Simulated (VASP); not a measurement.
# Band-edge properties of BeSe, part 5 of 6

Aim: the gap of BeSe, the masses at its band edges and their response to strain. The start is a cell from a database of measured crystal structures.

VASP 6.6.1, plane waves and PAW; the level of theory is named at each step.

So far, least gap on mesh and path (eV): step 3 (bands on a dense mesh, LDA) 2.38; step 5 (bands with spin-orbit coupling, LDA, spin-orbit coupling) 2.23; step 8 (bands on the mesh of the strain series, LDA) 2.38; step 10 (bands of the strained cell, strain hydrostatic -0.5 %, LDA) 2.34.

The database entry behind the starting cell differs from later determinations by our own check (about 1.3 % short), so it need not match the best structure at ambient conditions.

### 11. Strained cell, atoms relaxed, strain hydrostatic 0.5 %

Level of this step: LDA; plane waves and PAW (Be, Se) (VASP).

Contents of INCAR:

```
SYSTEM = BeSe
PREC = Accurate
ENCUT = 400
EDIFF = 1E-06
NELM = 100
ISMEAR = 0
SIGMA = 0.02
LREAL = .FALSE.
ALGO = Normal
GGA = CA
NBANDS = 10
LORBIT = 11
LWAVE = .FALSE.
LCHARG = .FALSE.
KPAR = 4
IBRION = 2
NSW = 30
ISIF = 2
EDIFFG = -0.003
```

Contents of POSCAR:

```
BeSe
1.0
    0.0000000000      2.5476750000      2.5476750000
    2.5476750000      0.0000000000      2.5476750000
    2.5476750000      2.5476750000      0.0000000000
Be Se
1 1
Direct
    0.0000000000      0.0000000000      0.0000000000
    0.2500000000      0.2500000000      0.2500000000
```

Contents of KPOINTS:

```
Automatic mesh
0
Gamma
10 10 10
0 0 0
```

Potentials, in the order of the species: Be and Se (LDA family, release 64).

Command:

```sh
mpirun -np 4 vasp_std
```

Output:

```text
[... set-up lines as in an earlier step ...]
 entering main loop
       N       E                     dE             d eps       ncg     rms          rms(c)
DAV:   1     0.158560358015E+02    0.15856E+02   -0.33064E+03   940   0.551E+02
DAV:   2    -0.932094244135E+01   -0.25177E+02   -0.24388E+02  1282   0.963E+01
DAV:   3    -0.102065781300E+02   -0.88564E+00   -0.88386E+00  1150   0.197E+01
DAV:   4    -0.102098092726E+02   -0.32311E-02   -0.32310E-02  1148   0.135E+00
[...]
DAV:   8    -0.100093883853E+02   -0.14361E-03   -0.27937E-03  1066   0.340E-01    0.220E-02
DAV:   9    -0.100093906568E+02   -0.22716E-05   -0.30478E-05  1198   0.377E-02    0.188E-02
DAV:  10    -0.100093915644E+02   -0.90759E-06   -0.38362E-06  1116   0.948E-03
   1 F= -.10009392E+02 E0= -.10009392E+02  d E =-.100094E+02
[...]
reached required accuracy - stopping structural energy minimisation
```

It took 3 s on 4 MPI ranks of Intel Xeon 6975P-C (Granite Rapids), shared host; peak memory 0.46 GiB.

OUTCAR, selected parts (step 11):

```text
  Total       -0.0878530     -0.0878530     -0.0878530     -0.0000000      0.0000000     -0.0000000
  in kB       -4.2560351     -4.2560351     -4.2560351     -0.0000000      0.0000000     -0.0000000
  external PRESSURE =      -4.2560351 kB  Pullay stress =       0.0000000 kB

 POSITION                                       TOTAL-FORCE (eV/Angst)
 -----------------------------------------------------------------------------------
      0.00000      0.00000      0.00000         0.000000      0.000000      0.000000
      1.27384      1.27384      1.27384        -0.000000     -0.000000     -0.000000
 -----------------------------------------------------------------------------------
    total drift:                               -0.000000     -0.000000     -0.000000

  FREE ENERGIE OF THE ION-ELECTRON SYSTEM (eV)
  ---------------------------------------------------
  free  energy   TOTEN  =       -10.0093915644 eV

  energy  without entropy=      -10.0093915644  energy(sigma->0) =      -10.00939156

[... 2 parts as in an earlier step ...]

[... 2 further parts left out ...]
[key lines of the parts left out:]
E-fermi :   3.7223
```

The forces vanish from the start, and no atom moves.

### 12. Bands of the strained cell, strain hydrostatic 0.5 %

Changes to INCAR since step 11:

```diff
@@ -10,3 +10,3 @@
 GGA = CA
-NBANDS = 10
+NBANDS = 16
 LORBIT = 11
@@ -15,5 +15,2 @@
 KPAR = 4
-IBRION = 2
-NSW = 30
 ISIF = 2
-EDIFFG = -0.003
```

POSCAR is that of step 11.

KPOINTS is that of step 11.

Contents of KPOINTS_OPT:

```
Line mode
16
Line-mode
Reciprocal
  0.00000000   0.00000000   0.00000000 GAMMA
  0.50000000   0.00000000   0.50000000 X

  0.50000000   0.00000000   0.50000000 X
  0.50000000   0.25000000   0.75000000 W

  0.50000000   0.25000000   0.75000000 W
  0.37500000   0.37500000   0.75000000 K

  0.37500000   0.37500000   0.75000000 K
  0.00000000   0.00000000   0.00000000 GAMMA

  0.00000000   0.00000000   0.00000000 GAMMA
  0.50000000   0.50000000   0.50000000 L

  0.50000000   0.50000000   0.50000000 L
  0.62500000   0.25000000   0.62500000 U

  0.62500000   0.25000000   0.62500000 U
  0.50000000   0.25000000   0.75000000 W

  0.50000000   0.25000000   0.75000000 W
  0.50000000   0.50000000   0.50000000 L

  0.50000000   0.50000000   0.50000000 L
  0.37500000   0.37500000   0.75000000 K

  0.62500000   0.25000000   0.62500000 U
  0.50000000   0.00000000   0.50000000 X
```

Command:

```sh
mpirun -np 4 vasp_std
```

Output:

```text
[... set-up lines as in an earlier step ...]
 entering main loop
       N       E                     dE             d eps       ncg     rms          rms(c)
DAV:   1     0.157659365751E+02    0.15766E+02   -0.31739E+03  1504   0.352E+02
DAV:   2    -0.932766341841E+01   -0.25094E+02   -0.24190E+02  2040   0.779E+01
DAV:   3    -0.102073353341E+02   -0.87967E+00   -0.87895E+00  1800   0.137E+01
DAV:   4    -0.102098120178E+02   -0.24767E-02   -0.24767E-02  2000   0.830E-01
[...]
DAV:   8    -0.100093886487E+02   -0.20763E-03   -0.33473E-03  1720   0.257E-01    0.332E-02
DAV:   9    -0.100093915602E+02   -0.29114E-05   -0.26520E-05  2064   0.268E-02    0.227E-02
DAV:  10    -0.100093914401E+02    0.12004E-06   -0.51366E-06  1768   0.727E-03
   1 F= -.10009391E+02 E0= -.10009391E+02  d E =-.283538E-20
 Start KPOINTS_OPT (optional k-point list driver)
k-point batch [1-47\160]
       N       E                     dE             ncg
DAV:   1     0.439984121440E+03   -0.10942E+05     1504
DAV:   2    -0.681975332508E+03   -0.11220E+04     2056
DAV:   3    -0.721017578358E+03   -0.39042E+02     1816
DAV:   4    -0.721126425996E+03   -0.10885E+00     2048
DAV:   5    -0.721126728748E+03   -0.30275E-03     1848
DAV:   6    -0.721126730217E+03   -0.14690E-05     1808
DAV:   7    -0.721126730253E+03   -0.35704E-07     1464
[...]
k-point batch [142-160\160]
       N       E                     dE             ncg
DAV:   1     0.757037414786E+04   -0.50375E+04      608
DAV:   2     0.708683514121E+04   -0.48354E+03      848
DAV:   3     0.707228396153E+04   -0.14551E+02      856
DAV:   4     0.707224278998E+04   -0.41172E-01      688
DAV:   5     0.707224266159E+04   -0.12839E-03      848
DAV:   6     0.707224266092E+04   -0.67499E-06      680
```

It took 7 s on 4 MPI ranks; peak memory 0.52 GiB; 20 s of CPU time.

From OUTCAR (step 12):

```text
  Total       -0.0895147     -0.0895147     -0.0895147     -0.0000000      0.0000000     -0.0000000
  in kB       -4.3365357     -4.3365357     -4.3365357     -0.0000000      0.0000000     -0.0000000
  external PRESSURE =      -4.3365357 kB  Pullay stress =       0.0000000 kB

 POSITION                                       TOTAL-FORCE (eV/Angst)
 -----------------------------------------------------------------------------------
      0.00000      0.00000      0.00000        -0.000000     -0.000000     -0.000000
      1.27384      1.27384      1.27384         0.000000      0.000000      0.000000
 -----------------------------------------------------------------------------------
    total drift:                               -0.000000     -0.000000     -0.000000

  FREE ENERGIE OF THE ION-ELECTRON SYSTEM (eV)
  ---------------------------------------------------
  free  energy   TOTEN  =       -10.0093914401 eV

  energy  without entropy=      -10.0093914401  energy(sigma->0) =      -10.00939144

[... 2 parts as in an earlier step ...]

[... 1 further part left out ...]
[key lines of the parts left out:]
E-fermi :   3.7190
```

Electronic bands along the path, in eV, zero at the valence-band top; v1 is the highest filled band, c1 the lowest empty one:

```csv
point,v3,v2,v1,c1,c2,c3,c4
Γ,0.00,0.00,0.00,4.40,4.94,4.94,4.94
0.47 of the way,-2.76,-1.59,-1.59,3.75,5.94,7.72,7.72
X,-5.22,-2.77,-2.77,2.41,4.13,11.80,11.80
0.47 of the way,-5.01,-3.22,-3.12,3.51,5.05,10.24,10.74
W,-4.49,-4.00,-3.47,6.05,7.10,7.25,8.18
0.53 of the way,-4.68,-4.13,-2.80,4.45,6.88,8.52,9.38
K,-4.77,-4.22,-2.32,3.61,6.79,9.75,10.11
0.47 of the way,-3.97,-2.50,-0.75,5.31,6.29,6.70,7.88
Γ,0.00,0.00,0.00,4.40,4.94,4.94,4.94
0.47 of the way,-3.25,-0.60,-0.60,4.48,5.80,5.80,8.13
L,-5.91,-1.12,-1.12,4.36,5.90,5.90,9.85
0.47 of the way,-5.57,-2.57,-1.59,4.63,6.65,7.12,9.75
U,-4.77,-4.22,-2.32,3.61,6.79,9.75,10.11
0.53 of the way,-4.66,-4.11,-2.92,4.68,6.91,8.30,9.19
W,-4.49,-4.00,-3.47,6.05,7.10,7.25,8.18
0.47 of the way,-5.33,-3.11,-2.07,5.41,5.77,8.64,9.60
L,-5.91,-1.12,-1.12,4.36,5.90,5.90,9.85
0.53 of the way,-5.47,-2.88,-1.69,4.49,7.06,7.45,9.45
K,-4.77,-4.22,-2.32,3.61,6.79,9.75,10.11
jump to U,-4.77,-4.22,-2.32,3.61,6.79,9.75,10.11
0.53 of the way,-5.11,-3.27,-2.67,2.87,4.68,11.21,11.30
X,-5.22,-2.77,-2.77,2.41,4.13,11.80,11.80
```

Of the projections kept (Be, Se), the largest for each band there; the rest of the weight can lie on other orbitals:

```csv
point,v3,v2,v1,c1,c2,c3,c4
Γ,Se 0.89,Se 0.89,Se 0.89,Se 0.62,Be 0.72,Be 0.72,Be 0.72
X,Se 0.65,Se 0.74,Se 0.74,Be 0.52,Be 0.60,Be 0.59,Be 0.59
W,Se 0.60,Se 0.78,Se 0.70,Se 0.94,Be 0.72,Be 0.63,Se 0.56
K,Se 0.63,Se 0.73,Se 0.75,Be 0.53,Se 0.53,Be 0.54,Be 0.61
Γ,Se 0.89,Se 0.89,Se 0.89,Se 0.62,Be 0.72,Be 0.72,Be 0.72
L,Se 0.65,Se 0.80,Se 0.80,Be 0.57,Be 0.57,Be 0.57,Se 0.54
```

The electronic bands as a text plot (rows in eV, shown from -5.9 to 4.9 only):

```
    4.7 |      +   +   +   +    + ++++     ++          + +++   +
    4.3 |+++    +++ +     +      ++   +++++  +  +       +   +   +
    3.8 |   +           ++                    ++             +
    3.4 |    ++    +                                          +
    2.9 |      +                                               +
    2.4 |       +++                                             +
    2.0 |
    1.5 |
    1.1 |
    0.6 |
    0.2 |                        **
   -0.3 |**                   **** ***
   -0.7 | **                 *  *     **
   -1.2 |  **               *  **       ****           ****
   -1.6 |                  *  *     *      **         ** * *
   -2.1 |   ***          **                  **      **   * **
   -2.5 |      **       *    * *     *      *  **   *         **
   -3.0 |        ***   *      *                    * *     *    *
   -3.4 |    *      ***    **                *   ** *          *
   -3.9 |     *      **      *        *          ***        * *
   -4.3 |      *      *****                   *** *          *
   -4.8 |           ** ******          *      **** *         **
   -5.2 |       ****                         *      *       *  **
   -5.7 |                               *****        *******
         Γ       X    W  K        Γ      L     U  W     L   K|U X
```

On this path the gap is indirect, 2.41 eV, with the valence top at Γ and the conduction bottom at X. The least direct gap is 4.40 eV.

### 13. Strained cell, atoms relaxed, strain along x -0.5 %

Changes to INCAR since step 12:

```diff
@@ -10,3 +10,3 @@
 GGA = CA
-NBANDS = 16
+NBANDS = 10
 LORBIT = 11
@@ -15,2 +15,5 @@
 KPAR = 4
+IBRION = 2
+NSW = 30
 ISIF = 2
+EDIFFG = -0.003
```

Contents of POSCAR:

```
BeSe
1.0
    0.0000000000      2.5350000000      2.5350000000
    2.5223250000      0.0000000000      2.5350000000
    2.5223250000      2.5350000000      0.0000000000
Be Se
1 1
Direct
    0.0000000000      0.0000000000      0.0000000000
    0.2500000000      0.2500000000      0.2500000000
```

KPOINTS is that of step 12.

Command:

```sh
mpirun -np 4 vasp_std
```

Output:

```text
[... set-up lines as in an earlier step ...]
 entering main loop
       N       E                     dE             d eps       ncg     rms          rms(c)
DAV:   1     0.163209273045E+02    0.16321E+02   -0.32291E+03  2048   0.551E+02
DAV:   2    -0.936329296866E+01   -0.25684E+02   -0.24860E+02  2818   0.973E+01
DAV:   3    -0.102190833278E+02   -0.85579E+00   -0.85494E+00  2472   0.195E+01
DAV:   4    -0.102222123676E+02   -0.31290E-02   -0.31289E-02  2528   0.134E+00
[...]
DAV:   9    -0.100073135918E+02   -0.82621E-06   -0.19713E-05  2606   0.329E-02    0.188E-02
DAV:  10    -0.100073147511E+02   -0.11594E-05   -0.28506E-06  2338   0.891E-03    0.319E-03
DAV:  11    -0.100073147631E+02   -0.12014E-07   -0.51663E-07  1358   0.346E-03
   1 F= -.10007315E+02 E0= -.10007315E+02  d E =-.100073E+02
[...]
reached required accuracy - stopping structural energy minimisation
```

Wall time 3.8 s (4 MPI ranks); peak memory 0.53 GiB.

Parts of OUTCAR (step 13):

```text
  Total        0.3177613      0.2353122      0.2353122      0.0000000      0.0000000      0.0000000
  in kB       15.7045206     11.6296875     11.6296875      0.0000000      0.0000000      0.0000000
  external PRESSURE =      12.9879652 kB  Pullay stress =       0.0000000 kB

 POSITION                                       TOTAL-FORCE (eV/Angst)
 -----------------------------------------------------------------------------------
      0.00000      0.00000      0.00000         0.000000      0.000000      0.000000
      1.26116      1.26750      1.26750        -0.000000     -0.000000     -0.000000
 -----------------------------------------------------------------------------------
    total drift:                               -0.000000     -0.000000     -0.000000

  FREE ENERGIE OF THE ION-ELECTRON SYSTEM (eV)
  ---------------------------------------------------
  free  energy   TOTEN  =       -10.0073147631 eV

  energy  without entropy=      -10.0073147631  energy(sigma->0) =      -10.00731476

[... 1 part as in an earlier step ...]

[... 3 further parts left out ...]
[key lines of the parts left out:]
E-fermi :   3.9555
```

The run keeps the 8 symmetry operations of its start, so it cannot find a distortion of lower symmetry.

The forces vanish from the start, and no atom moves.

### 14. Bands of the strained cell, strain along x -0.5 %

Changes to INCAR since step 13:

```diff
@@ -10,3 +10,3 @@
 GGA = CA
-NBANDS = 10
+NBANDS = 16
 LORBIT = 11
@@ -15,5 +15,2 @@
 KPAR = 4
-IBRION = 2
-NSW = 30
 ISIF = 2
-EDIFFG = -0.003
```

POSCAR is that of step 13.

KPOINTS is that of step 13.

Contents of KPOINTS_OPT:

```
Line mode
16
Line-mode
Reciprocal
  0.00000000   0.00000000   0.00000000 GAMMA
  0.50000000   0.00000000   0.50000000 X

  0.50000000   0.00000000   0.50000000 X
  0.75251888   0.25251888   0.50000000 Y

  0.75251888   0.25251888   0.50000000 Y
  0.75251888   0.37625944   0.37625944 S

  0.75251888   0.37625944   0.37625944 S
  0.00000000   0.00000000   0.00000000 GAMMA

  0.00000000   0.00000000   0.00000000 GAMMA
  0.00000000  -0.50000000  -0.50000000 Z

  0.00000000  -0.50000000  -0.50000000 Z
  0.24748112  -0.37625944  -0.37625944 S1

  0.24748112  -0.37625944  -0.37625944 S1
  0.50000000   0.00000000   0.00000000 N

  0.50000000   0.00000000   0.00000000 N
  0.50000000  -0.25000000   0.25000000 P

  0.50000000  -0.25000000   0.25000000 P
  0.24748112  -0.50000000  -0.25251888 Y1

  0.24748112  -0.50000000  -0.25251888 Y1
  0.00000000  -0.50000000  -0.50000000 Z

  0.50000000   0.00000000   0.50000000 X
  0.50000000  -0.25000000   0.25000000 P
```

Command:

```sh
mpirun -np 4 vasp_std
```

Output:

```text
[... set-up lines as in an earlier step ...]
 entering main loop
       N       E                     dE             d eps       ncg     rms          rms(c)
DAV:   1     0.156366001981E+02    0.15637E+02   -0.30377E+03  3280   0.346E+02
DAV:   2    -0.937934482969E+01   -0.25016E+02   -0.23948E+02  4392   0.793E+01
DAV:   3    -0.102200055167E+02   -0.84066E+00   -0.83987E+00  4000   0.135E+01
DAV:   4    -0.102222146318E+02   -0.22091E-02   -0.22091E-02  4184   0.801E-01
[...]
DAV:   8    -0.100073136982E+02   -0.22571E-03   -0.35298E-03  3616   0.267E-01    0.253E-02
DAV:   9    -0.100073142370E+02   -0.53885E-06   -0.19137E-05  4592   0.232E-02    0.199E-02
DAV:  10    -0.100073148648E+02   -0.62773E-06   -0.38603E-06  3808   0.759E-03
   1 F= -.10007315E+02 E0= -.10007315E+02  d E =-.210318E-24
 Start KPOINTS_OPT (optional k-point list driver)
k-point batch [1-102\176]
       N       E                     dE             ncg
DAV:   1     0.127094130210E+04   -0.22065E+05     3264
DAV:   2    -0.124497314265E+04   -0.25159E+04     4392
DAV:   3    -0.132903509634E+04   -0.84062E+02     3992
DAV:   4    -0.132924295554E+04   -0.20786E+00     4256
DAV:   5    -0.132924348761E+04   -0.53207E-03     4032
DAV:   6    -0.132924348994E+04   -0.23300E-05     3736
DAV:   7    -0.132924349001E+04   -0.71495E-07     3344
k-point batch [103-176\176]
       N       E                     dE             ncg
DAV:   1     0.856982216984E+04   -0.20762E+05     2376
DAV:   2     0.679712995502E+04   -0.17727E+04     3176
DAV:   3     0.674250631309E+04   -0.54624E+02     3080
DAV:   4     0.674235984324E+04   -0.14647E+00     3048
DAV:   5     0.674235944830E+04   -0.39494E-03     3088
DAV:   6     0.674235944653E+04   -0.17738E-05     2584
DAV:   7     0.674235944646E+04   -0.70640E-07     2576
```

Run time: 8.6 s. Hardware: 4 MPI ranks; peak memory 0.64 GiB; 28 s of CPU time.

From OUTCAR (step 14):

```text
  Total        0.3114646      0.2290507      0.2290507      0.0000000      0.0000000     -0.0000000
  in kB       15.3933203     11.3202309     11.3202309      0.0000000      0.0000000     -0.0000000
  external PRESSURE =      12.6779273 kB  Pullay stress =       0.0000000 kB

  FREE ENERGIE OF THE ION-ELECTRON SYSTEM (eV)
  ---------------------------------------------------
  free  energy   TOTEN  =       -10.0073148648 eV

  energy  without entropy=      -10.0073148648  energy(sigma->0) =      -10.00731486

[... 2 parts as in an earlier step ...]

[... 2 further parts left out ...]
[key lines of the parts left out:]
E-fermi :   3.9518
```

The run ends at a pressure of 1.27 GPa.

### 15. Strained cell, atoms relaxed, strain along x 0.5 %

Changes to INCAR since step 14:

```diff
@@ -10,3 +10,3 @@
 GGA = CA
-NBANDS = 16
+NBANDS = 10
 LORBIT = 11
@@ -15,2 +15,5 @@
 KPAR = 4
+IBRION = 2
+NSW = 30
 ISIF = 2
+EDIFFG = -0.003
```

Contents of POSCAR:

```
BeSe
1.0
    0.0000000000      2.5350000000      2.5350000000
    2.5476750000      0.0000000000      2.5350000000
    2.5476750000      2.5350000000      0.0000000000
Be Se
1 1
Direct
    0.0000000000      0.0000000000      0.0000000000
    0.2500000000      0.2500000000      0.2500000000
```

KPOINTS is that of step 14.

Command:

```sh
mpirun -np 4 vasp_std
```

Output:

```text
[... set-up lines as in an earlier step ...]
 entering main loop
       N       E                     dE             d eps       ncg     rms          rms(c)
DAV:   1     0.160391218426E+02    0.16039E+02   -0.32636E+03  2048   0.550E+02
DAV:   2    -0.935450202349E+01   -0.25394E+02   -0.24267E+02  2862   0.963E+01
DAV:   3    -0.102134756641E+02   -0.85897E+00   -0.85773E+00  2450   0.194E+01
DAV:   4    -0.102166733789E+02   -0.31977E-02   -0.31975E-02  2512   0.136E+00
[...]
DAV:   9    -0.100091514036E+02   -0.12226E-05   -0.23686E-05  2574   0.346E-02    0.189E-02
DAV:  10    -0.100091524424E+02   -0.10388E-05   -0.34075E-06  2364   0.905E-03    0.288E-03
DAV:  11    -0.100091525550E+02   -0.11264E-06   -0.69064E-07  1382   0.394E-03
   1 F= -.10009153E+02 E0= -.10009153E+02  d E =-.100092E+02
[...]
reached required accuracy - stopping structural energy minimisation
```

It took 3.8 s on 4 MPI ranks; peak memory 0.5 GiB.

OUTCAR, selected parts (step 15):

```text
  Total        0.0314716      0.1153548      0.1153548      0.0000000      0.0000000     -0.0000000
  in kB        1.5399225      5.6443795      5.6443795      0.0000000      0.0000000     -0.0000000
  external PRESSURE =       4.2762272 kB  Pullay stress =       0.0000000 kB

 POSITION                                       TOTAL-FORCE (eV/Angst)
 -----------------------------------------------------------------------------------
      0.00000      0.00000      0.00000        -0.000000      0.000000      0.000000
      1.27384      1.26750      1.26750         0.000000     -0.000000     -0.000000
 -----------------------------------------------------------------------------------
    total drift:                               -0.000000     -0.000000     -0.000000

  FREE ENERGIE OF THE ION-ELECTRON SYSTEM (eV)
  ---------------------------------------------------
  free  energy   TOTEN  =       -10.0091525550 eV

  energy  without entropy=      -10.0091525550  energy(sigma->0) =      -10.00915256

[... 2 parts as in an earlier step ...]

[... 2 further parts left out ...]
[key lines of the parts left out:]
E-fermi :   3.8365
```

The forces vanish from the start, and no atom moves.

[end of part 5 of 6]

[Lines on the potential files, build, host, timing and source positions are cut from VASP's logs without a mark.]

[Logs are printed without paths, hosts, clocks, repeated set-up lines and the standing remarks that a program may print on its own settings, such as how far it seeks lower states.]

[Hosts, paths, dates, database ids (printed as entryN), source tags and the programs' standing remarks are cut or masked in the printed files.]

[In band tables of VASP the shares of atoms and orbitals are scaled to a sum of 1 inside the atoms' spheres.]
